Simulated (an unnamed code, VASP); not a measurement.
## Na2PdF6 (P321): VASP beside the unnamed code

Wanted: the spread between two codes on one cell, functional and k mesh. The structure shown is the start of the unnamed-code relaxation below; VASP solves that cell, so the two are compared at the walk's first step.

Main program and level: unnamed code; plane waves, with VASP 6.6.1 beside it; PBEsol.

### Step 1. Set-up

Symmetry: P321, No. 150, trigonal system. The conventional cell has a = 9.184 Å, b = 9.184 Å, c = 5.092 Å, α = 90.00°, β = 90.00°, γ = 120.00°. Nearest to Na lie 6 F at 2.20 to 2.29 Å. Nearest to Na lie 6 F at 2.26 to 2.36 Å. Pd has 6 F at 1.92 Å nearest. Nearest to Pd lie 6 F at 1.92 Å. F has 1 Pd at 1.92 Å and 2 Na at 2.28 to 2.30 Å nearest. Nearest to F lie 1 Pd at 1.92 Å and 2 Na at 2.20 to 2.36 Å. Farther neighbours and most contacts between anions are not listed.

### Step 2. The unnamed code: relaxation, PBEsol

The unnamed code runs on its default PAW (the set named soft_2) files.

The two programs are compared at the cell with which this relaxation starts, whose forces are those of its first step.

Input file input.yaml:

```yaml
crystal:
  lattice:
    - [9.1835909, 0.0, 0.0]
    - [-4.5917954, 7.953223, 0.0]
    - [0.0, 0.0, 5.0919494]
  atoms:
    - { symbol: Na, position: [0.29746066, 0.0, 0.5] }
    - { symbol: Na, position: [0.0, 0.29746066, 0.5] }
    - { symbol: Na, position: [0.70253934, 0.70253934, 0.5] }
    - { symbol: Na, position: [0.63132715, 0.0, 0.0] }
    - { symbol: Na, position: [0.0, 0.63132715, 0.0] }
    - { symbol: Na, position: [0.36867285, 0.36867285, 0.0] }
    - { symbol: Pd, position: [0.33333333, 0.66666667, 0.49373554] }
    - { symbol: Pd, position: [0.66666667, 0.33333333, 0.50626446] }
    - { symbol: Pd, position: [0.0, 0.0, 0.0] }
    - { symbol: F, position: [0.46801073, 0.24839731, 0.29279075] }
    - { symbol: F, position: [0.75160269, 0.21961343, 0.29279075] }
    - { symbol: F, position: [0.24839731, 0.46801073, 0.70720925] }
    - { symbol: F, position: [0.78038657, 0.53198927, 0.29279075] }
    - { symbol: F, position: [0.21961343, 0.75160269, 0.70720925] }
    - { symbol: F, position: [0.53198927, 0.78038657, 0.70720925] }
    - { symbol: F, position: [0.10734219, 0.20047802, 0.2093103] }
    - { symbol: F, position: [0.79952198, 0.90686418, 0.2093103] }
    - { symbol: F, position: [0.20047802, 0.10734219, 0.7906897] }
    - { symbol: F, position: [0.09313582, 0.89265781, 0.2093103] }
    - { symbol: F, position: [0.90686418, 0.79952198, 0.7906897] }
    - { symbol: F, position: [0.89265781, 0.09313582, 0.7906897] }
    - { symbol: F, position: [0.13586963, 0.54800044, 0.27947511] }
    - { symbol: F, position: [0.45199956, 0.5878692, 0.27947511] }
    - { symbol: F, position: [0.54800044, 0.13586963, 0.72052489] }
    - { symbol: F, position: [0.4121308, 0.86413037, 0.27947511] }
    - { symbol: F, position: [0.5878692, 0.45199956, 0.72052489] }
    - { symbol: F, position: [0.86413037, 0.4121308, 0.72052489] }
basis:
  ecutwfc: 420
  xc_grid: 2
hamiltonian:
  xc: pbesol
kpoints:
  mp_grid: { grid: [4, 4, 5] }
scf:
  occupations: { method: fermi_dirac, width: 0.01 }
  max_iter: 150
output:
  forces: true
  stress: true
relax:
  f_tol: 0.01
  max_steps: 60
  cell: {}
checkpoint:
  write: "../pbesol.run"
  compress: false
  write_wavefunctions: false
  write_every: 100000
```

On the command line:

```bash
$ dft run input.yaml --threads 4 --pin off --max-ram 5652MiB --backend cpu --events-out ev --progress --plain --runs-dir out
```

Numbers of over 12 decimals in the logs are rounded to 6 here.

The program printed:

```text
Engine: dft, aarch64-unknown-linux-gnu
Pseudopotentials: kind: paw
Pseudopotential: Na, paw, valence charge 9, recommended cutoff 420 eV (normal), Na.paw
Pseudopotential: Pd, paw, valence charge 18, recommended cutoff 420 eV (normal), Pd.paw
Pseudopotential: F, paw, valence charge 7, recommended cutoff 420 eV (normal), F.paw
Functional definition: PBEsol
  exchange = pbesol_x
  correlation = pbesol_c
Crystal: 27 atoms, lattice volume = 371.912 Å³
Basis set: ecut = 420 eV, 7265 PW (Γ), exchange–correlation on 128×128×72 points (8 copies of the dense FFT grid, shifted against one another)
Bands: 144, of which v1, the nominal top of the filled ones, is band 117 counted from 1 (116 counted from 0)
Symmetry: 6 space group operations
Space group: P321 (ITA 150), of the structure as read, at distance tolerance 7.2e-5 Å
k-points: 14 of 80 (time reversal used)
Non-local potential: Na, projectors of the file, l = 0: 3, l = 1: 2, l = 2: 1
Non-local potential: Pd, projectors of the file, l = 0: 2, l = 1: 2, l = 2: 2, l = 3: 1
Non-local potential: F, projectors of the file, l = 0: 2, l = 1: 2, l = 2: 1
PAW form: soft (Blöchl's): semilocal exchange-correlation on the pseudo side does not see the compensation charge
PAW frozen core: Na, regenerated for the run's functional, and the local potential with it (the file was generated under x = pbe(κ = 0.804, μ = 0.219515), c = pbe(β = 0.066725))
PAW frozen core: Pd, regenerated for the run's functional, and the local potential with it (the file was generated under x = pbe(κ = 0.804, μ = 0.219515), c = pbe(β = 0.066725))
PAW frozen core: F, regenerated for the run's functional, and the local potential with it (the file was generated under x = pbe(κ = 0.804, μ = 0.219515), c = pbe(β = 0.066725))
PAW one-centre angular grid: Na, 110 points (default); XC on 64 Gauss nodes
PAW one-centre angular grid: Pd, 590 points (default); XC on 64 Gauss nodes
PAW one-centre angular grid: F, 110 points (default); XC on 64 Gauss nodes
Initial density: superposition of atomic densities (neutral atoms: chi_scale 0, normalization atom), corrected by the library's trained network
Initial wavefunctions: pseudopotential atomic-orbital guess
Functional: x = pbesol(κ = 0.804, μ = 0.123457), c = pbesol(β = 0.046)
SCF iter   1: F=—  HF=-43988.352761 eV  |F-HF|=—  |Δ(HF+E_count)|=         —  Δρ=1.24e-2  dr2=3.48e-1  ethr=1.77e-3  ⟨swp⟩=6.1  Hψ=7671  notcnv=0  defer=19
preconditioner: auto → Resta (q_TF=auto, 2.526 Å⁻¹)  ε∞=3.2  [insulator: Δε(μ)=2.268 eV  Ē_g=18.465 eV  σ=0.010 eV  W_gap=1.00  n_scr=100 (ndim 8)  ℏωp=27.1 eV  f_vac=0.260  D(μ)=0.00/eV (n_scr^D=0)  ε∞_Penn≈3.2]
SCF iter   2: F=—  HF=-43988.265350 eV  |F-HF|=—  |Δ(HF+E_count)|=   8.74e-2  Δρ=4.39e-3  dr2=5.58e-2  ethr=1.49e-4  ⟨swp⟩=2.4  Hψ=3524  notcnv=0  defer=294
SCF iter   3: F=—  HF=-43988.256487 eV  |F-HF|=—  |Δ(HF+E_count)|=   8.86e-3  Δρ=1.23e-3  dr2=4.82e-3  ethr=2.39e-5  ⟨swp⟩=2.0  Hψ=3374  notcnv=0  defer=294
SCF iter   4: F=—  HF=-43988.256205 eV  |F-HF|=—  |Δ(HF+E_count)|=   2.82e-4  Δρ=5.02e-4  dr2=6.10e-4  ethr=2.06e-6  ⟨swp⟩=2.4  Hψ=2777  notcnv=0  defer=294
SCF iter   5: F=—  HF=-43988.256389 eV  |F-HF|=—  |Δ(HF+E_count)|=   1.84e-4  Δρ=1.00e-4  dr2=3.55e-5  ethr=2.61e-7  ⟨swp⟩=2.9  Hψ=3572  notcnv=0  defer=294
SCF iter   6: F=—  HF=-43988.256956 eV  |F-HF|=—  |Δ(HF+E_count)|=   5.66e-4  Δρ=6.13e-5  dr2=1.13e-5  ethr=1.52e-8  ⟨swp⟩=2.0  Hψ=3094  notcnv=0  defer=294
SCF iter   7: F=—  HF=-43988.256956 eV  |F-HF|=—  |Δ(HF+E_count)|=   7.71e-7  Δρ=1.98e-5  dr2=1.48e-6  ethr=4.83e-9  ⟨swp⟩=2.0  Hψ=2884  notcnv=0  defer=294
SCF iter   8: F=—  HF=-43988.256957 eV  |F-HF|=—  |Δ(HF+E_count)|=   7.15e-7  Δρ=5.72e-6  dr2=1.50e-7  ethr=6.31e-10  ⟨swp⟩=2.0  Hψ=2498  notcnv=0  defer=294
SCF iter   9: F=—  HF=-43988.256957 eV  |F-HF|=—  |Δ(HF+E_count)|=   1.13e-7  Δρ=5.75e-6  dr2=1.08e-7  ethr=4.27e-11  ⟨swp⟩=4.0  Hψ=5995  notcnv=0
SCF iter  10: F=-43988.256957 eV  HF=-43988.256957 eV  |F-HF|=9.23e-9  |Δ(HF+E_count)|=   2.98e-9  Δρ=1.46e-6  dr2=7.39e-9  ethr=4.27e-11  ⟨swp⟩=3.2  Hψ=5351  notcnv=0
SCF 1 converged in 10 iterations: F = -43988.256957 eV  dr2 = 7.39e-9
  greatest PAW one-centre occupation: 0.999 electrons in one spin orbital (limit 2), on the Na atom at site 2 (counted from 0), in its partial waves of l = 0
relax step   1: F+E_penalty+E_count = -43988.25695720 eV  Δ(F+E_penalty+E_count) = +0.000e0 eV  max|allowed force component| = 1.605e-1 eV/Å  Δτ_max = 0.0000 Å  P = +0.638 GPa  Ω = 371.912 Å³  (10 SCF iters, dr2 threshold 1.00e-7 eV, accepted)
[...]
relax step   8: F+E_penalty+E_count = -43988.33404482 eV  Δ(F+E_penalty+E_count) = +1.416e-3 eV  max|allowed force component| = 2.199e-3 eV/Å  Δτ_max = 0.0020 Å  P = -0.007 GPa  Ω = 387.587 Å³  energy of the carried Pulay correction = -1.620e-3 eV  (7 SCF iters, dr2 threshold 1.39e-8 eV, accepted)
[...]
relax step   9: F+E_penalty+E_count = -43988.33601517 eV  Δ(F+E_penalty+E_count) = -1.970e-3 eV  max|allowed force component| = 2.182e-3 eV/Å  Δτ_max = 0.0000 Å  P = -0.004 GPa  Ω = 387.587 Å³  stress off target by 2.12e-2 GPa  SCF on the basis re-selected at this cell (its energy is not comparable with the rows above)  (6 SCF iters)
basis re-selected at this cell: Δ(F+E_penalty+E_count) = -1.970e-3 eV, ΔP = +0.003 GPa vs the last step (what re-selecting the basis moved, of the pressure what is left beyond the Pulay correction that the steps carried, after the strain that the cell walked since its last selection, with what the two solves' SCF thresholds leave and, on support functions, any second-order correction that the steps lacked; it is no m [...]
SCF converged after 6 iterations
Free energy (F): -43988.336015 eV
Harris-Foulkes:  -43988.336015 eV  (|F-HF|=1.46e-10)
Internal energy: -43988.336015 eV  (E = F + TS)
E sigma→0 (E₀):  -43988.336015 eV
Fermi energy:    2.689431 eV
--- Per-component energies (eV) ---
  E_band       = -3446.026452
  E_kinetic    = 5940.619677
  E_local      = -30042.619064  (includes V_loc(G=0)·N_el)
  E_nonlocal   = 2677.651224
  E_hartree    = 11551.343390
  E_xc         = -2138.795000
  E_vxc        = -2743.009680  (∫ρ·V_xc dr)
  E_paw        = -16045.110950  (= ΣΔE_a)
  E_vpaw       = -2381.393747  (= ΣTr[D̂ρ^β])
  E_aug_tail   = 0.037258  (compensation charges beyond the density's cutoff)
  E_ewald      = -15933.462252
  E_core_change = 1.999702  (= ΣΔE_core)
  E_smearing   = -0.000000  (= −TS)
  E_closure    = 0.000000  (closes the sum)
  Σ components = -43988.336015   (vs F -43988.336015, Δ=0.00e0)
--- Forces (eV/Å), atoms counted from 1 ---
  atom   1  Na    -0.00218151     0.00000000     0.00000000
  atom   2  Na     0.00109075    -0.00188924    -0.00000000
  atom   3  Na     0.00109075     0.00188924     0.00000000
  atom   4  Na    -0.00082317     0.00000000     0.00000000
  atom   5  Na     0.00041159    -0.00071289    -0.00000000
  atom   6  Na     0.00041159     0.00071289    -0.00000000
  atom   7  Pd    -0.00000000     0.00000000     0.00172891
  atom   8  Pd     0.00000000    -0.00000000    -0.00172891
  atom   9  Pd    -0.00000000    -0.00000000    -0.00000000
  atom  10  F      0.00096438    -0.00000025     0.00041940
  atom  11  F     -0.00048198     0.00083530     0.00041940
  atom  12  F     -0.00048240     0.00083506    -0.00041940
  atom  13  F     -0.00048240    -0.00083506     0.00041940
  atom  14  F      0.00096438     0.00000025    -0.00041940
  atom  15  F     -0.00048198    -0.00083530    -0.00041940
  atom  16  F      0.00063363    -0.00025744    -0.00060046
  atom  17  F     -0.00009386     0.00067746    -0.00060046
  atom  18  F     -0.00053976     0.00042002     0.00060046
  atom  19  F     -0.00053976    -0.00042002    -0.00060046
  atom  20  F      0.00063363     0.00025744     0.00060046
  atom  21  F     -0.00009386    -0.00067746     0.00060046
  atom  22  F      0.00038045    -0.00022037     0.00030609
  atom  23  F      0.00000063     0.00043966     0.00030609
  atom  24  F     -0.00038107     0.00021929    -0.00030609
  atom  25  F     -0.00038107    -0.00021929     0.00030609
  atom  26  F      0.00038045     0.00022037    -0.00030609
  atom  27  F      0.00000063    -0.00043966    -0.00030609
  max |Σ_I F_I| component: 6.51e-19 eV/Å
--- Stress (GPa, compression-positive) ---
       -0.017117       0.000000      -0.000000
        0.000000      -0.017117       0.000000
       -0.000000       0.000000       0.021170
  P = ⅓ Tr σ = -0.0044 GPa (-0.044 kbar)
--- Relaxed structure (6 steps of the walk, 6 accepted, 3 SCFs on fresh bases) ---
  F+E_penalty+E_count = -43988.33601517 eV   max|allowed force component| = 2.182e-3 eV/Å   (the final SCF, on the basis selected at the relaxed cell)
  cell:  # Å, volume = 387.5871 Å³
    - [9.275629, -2.915682319020515e-8, 0]
    - [-4.637814, 8.032930, 0]
    - [0, 0, 5.201780]
  atoms:
    - { symbol: Na, position: [0.295210, 1.5099354901542972e-19, 0.500000] }
    - { symbol: Na, position: [-2.7755575615628914e-17, 0.295210, 0.500000] }
    - { symbol: Na, position: [0.704790, 0.704790, 0.500000] }
    - { symbol: Na, position: [0.629659, 1.0981980684499017e-19, 0] }
    - { symbol: Na, position: [0, 0.629659, 0] }
    - { symbol: Na, position: [0.370341, 0.370341, 0] }
    - { symbol: Pd, position: [0.333333, 0.666667, 0.493547] }
    - { symbol: Pd, position: [0.666667, 0.333333, 0.506453] }
    - { symbol: Pd, position: [0, 0, 0] }
    - { symbol: F, position: [0.470487, 0.249863, 0.297825] }
    - { symbol: F, position: [0.750137, 0.220624, 0.297825] }
    - { symbol: F, position: [0.249863, 0.470487, 0.702175] }
    - { symbol: F, position: [0.779376, 0.529513, 0.297825] }
    - { symbol: F, position: [0.220624, 0.750137, 0.702175] }
    - { symbol: F, position: [0.529513, 0.779376, 0.702175] }
    - { symbol: F, position: [0.105154, 0.197957, 0.204366] }
    - { symbol: F, position: [0.802043, 0.907198, 0.204366] }
    - { symbol: F, position: [0.197957, 0.105154, 0.795634] }
    - { symbol: F, position: [0.092802, 0.894846, 0.204366] }
    - { symbol: F, position: [0.907198, 0.802043, 0.795634] }
    - { symbol: F, position: [0.894846, 0.092802, 0.795634] }
    - { symbol: F, position: [0.138369, 0.549159, 0.284187] }
    - { symbol: F, position: [0.450841, 0.589210, 0.284187] }
    - { symbol: F, position: [0.549159, 0.138369, 0.715813] }
    - { symbol: F, position: [0.410790, 0.861631, 0.284187] }
    - { symbol: F, position: [0.589210, 0.450841, 0.715813] }
    - { symbol: F, position: [0.861631, 0.410790, 0.715813] }
```

Elapsed: 3.4 min, on 4 threads of Arm Neoverse V2, shared host.

The column dr2 measures how far the density is from self-consistency, as an energy; F and HF (Harris–Foulkes) agree once it is small.

(Part 1 of 2 ends here.)

[Lines on the potential files, build, host, timing and source positions are cut from VASP's logs without a mark.]

[Logs are printed without paths, hosts, clocks, repeated set-up lines and the standing remarks that a program may print on its own settings, such as how far it seeks lower states.]

[Hosts, paths, dates, database ids (printed as entryN), source tags and the programs' standing remarks are cut or masked in the printed files.]

[VASP runs that did not converge can be left out without a line of their own.]
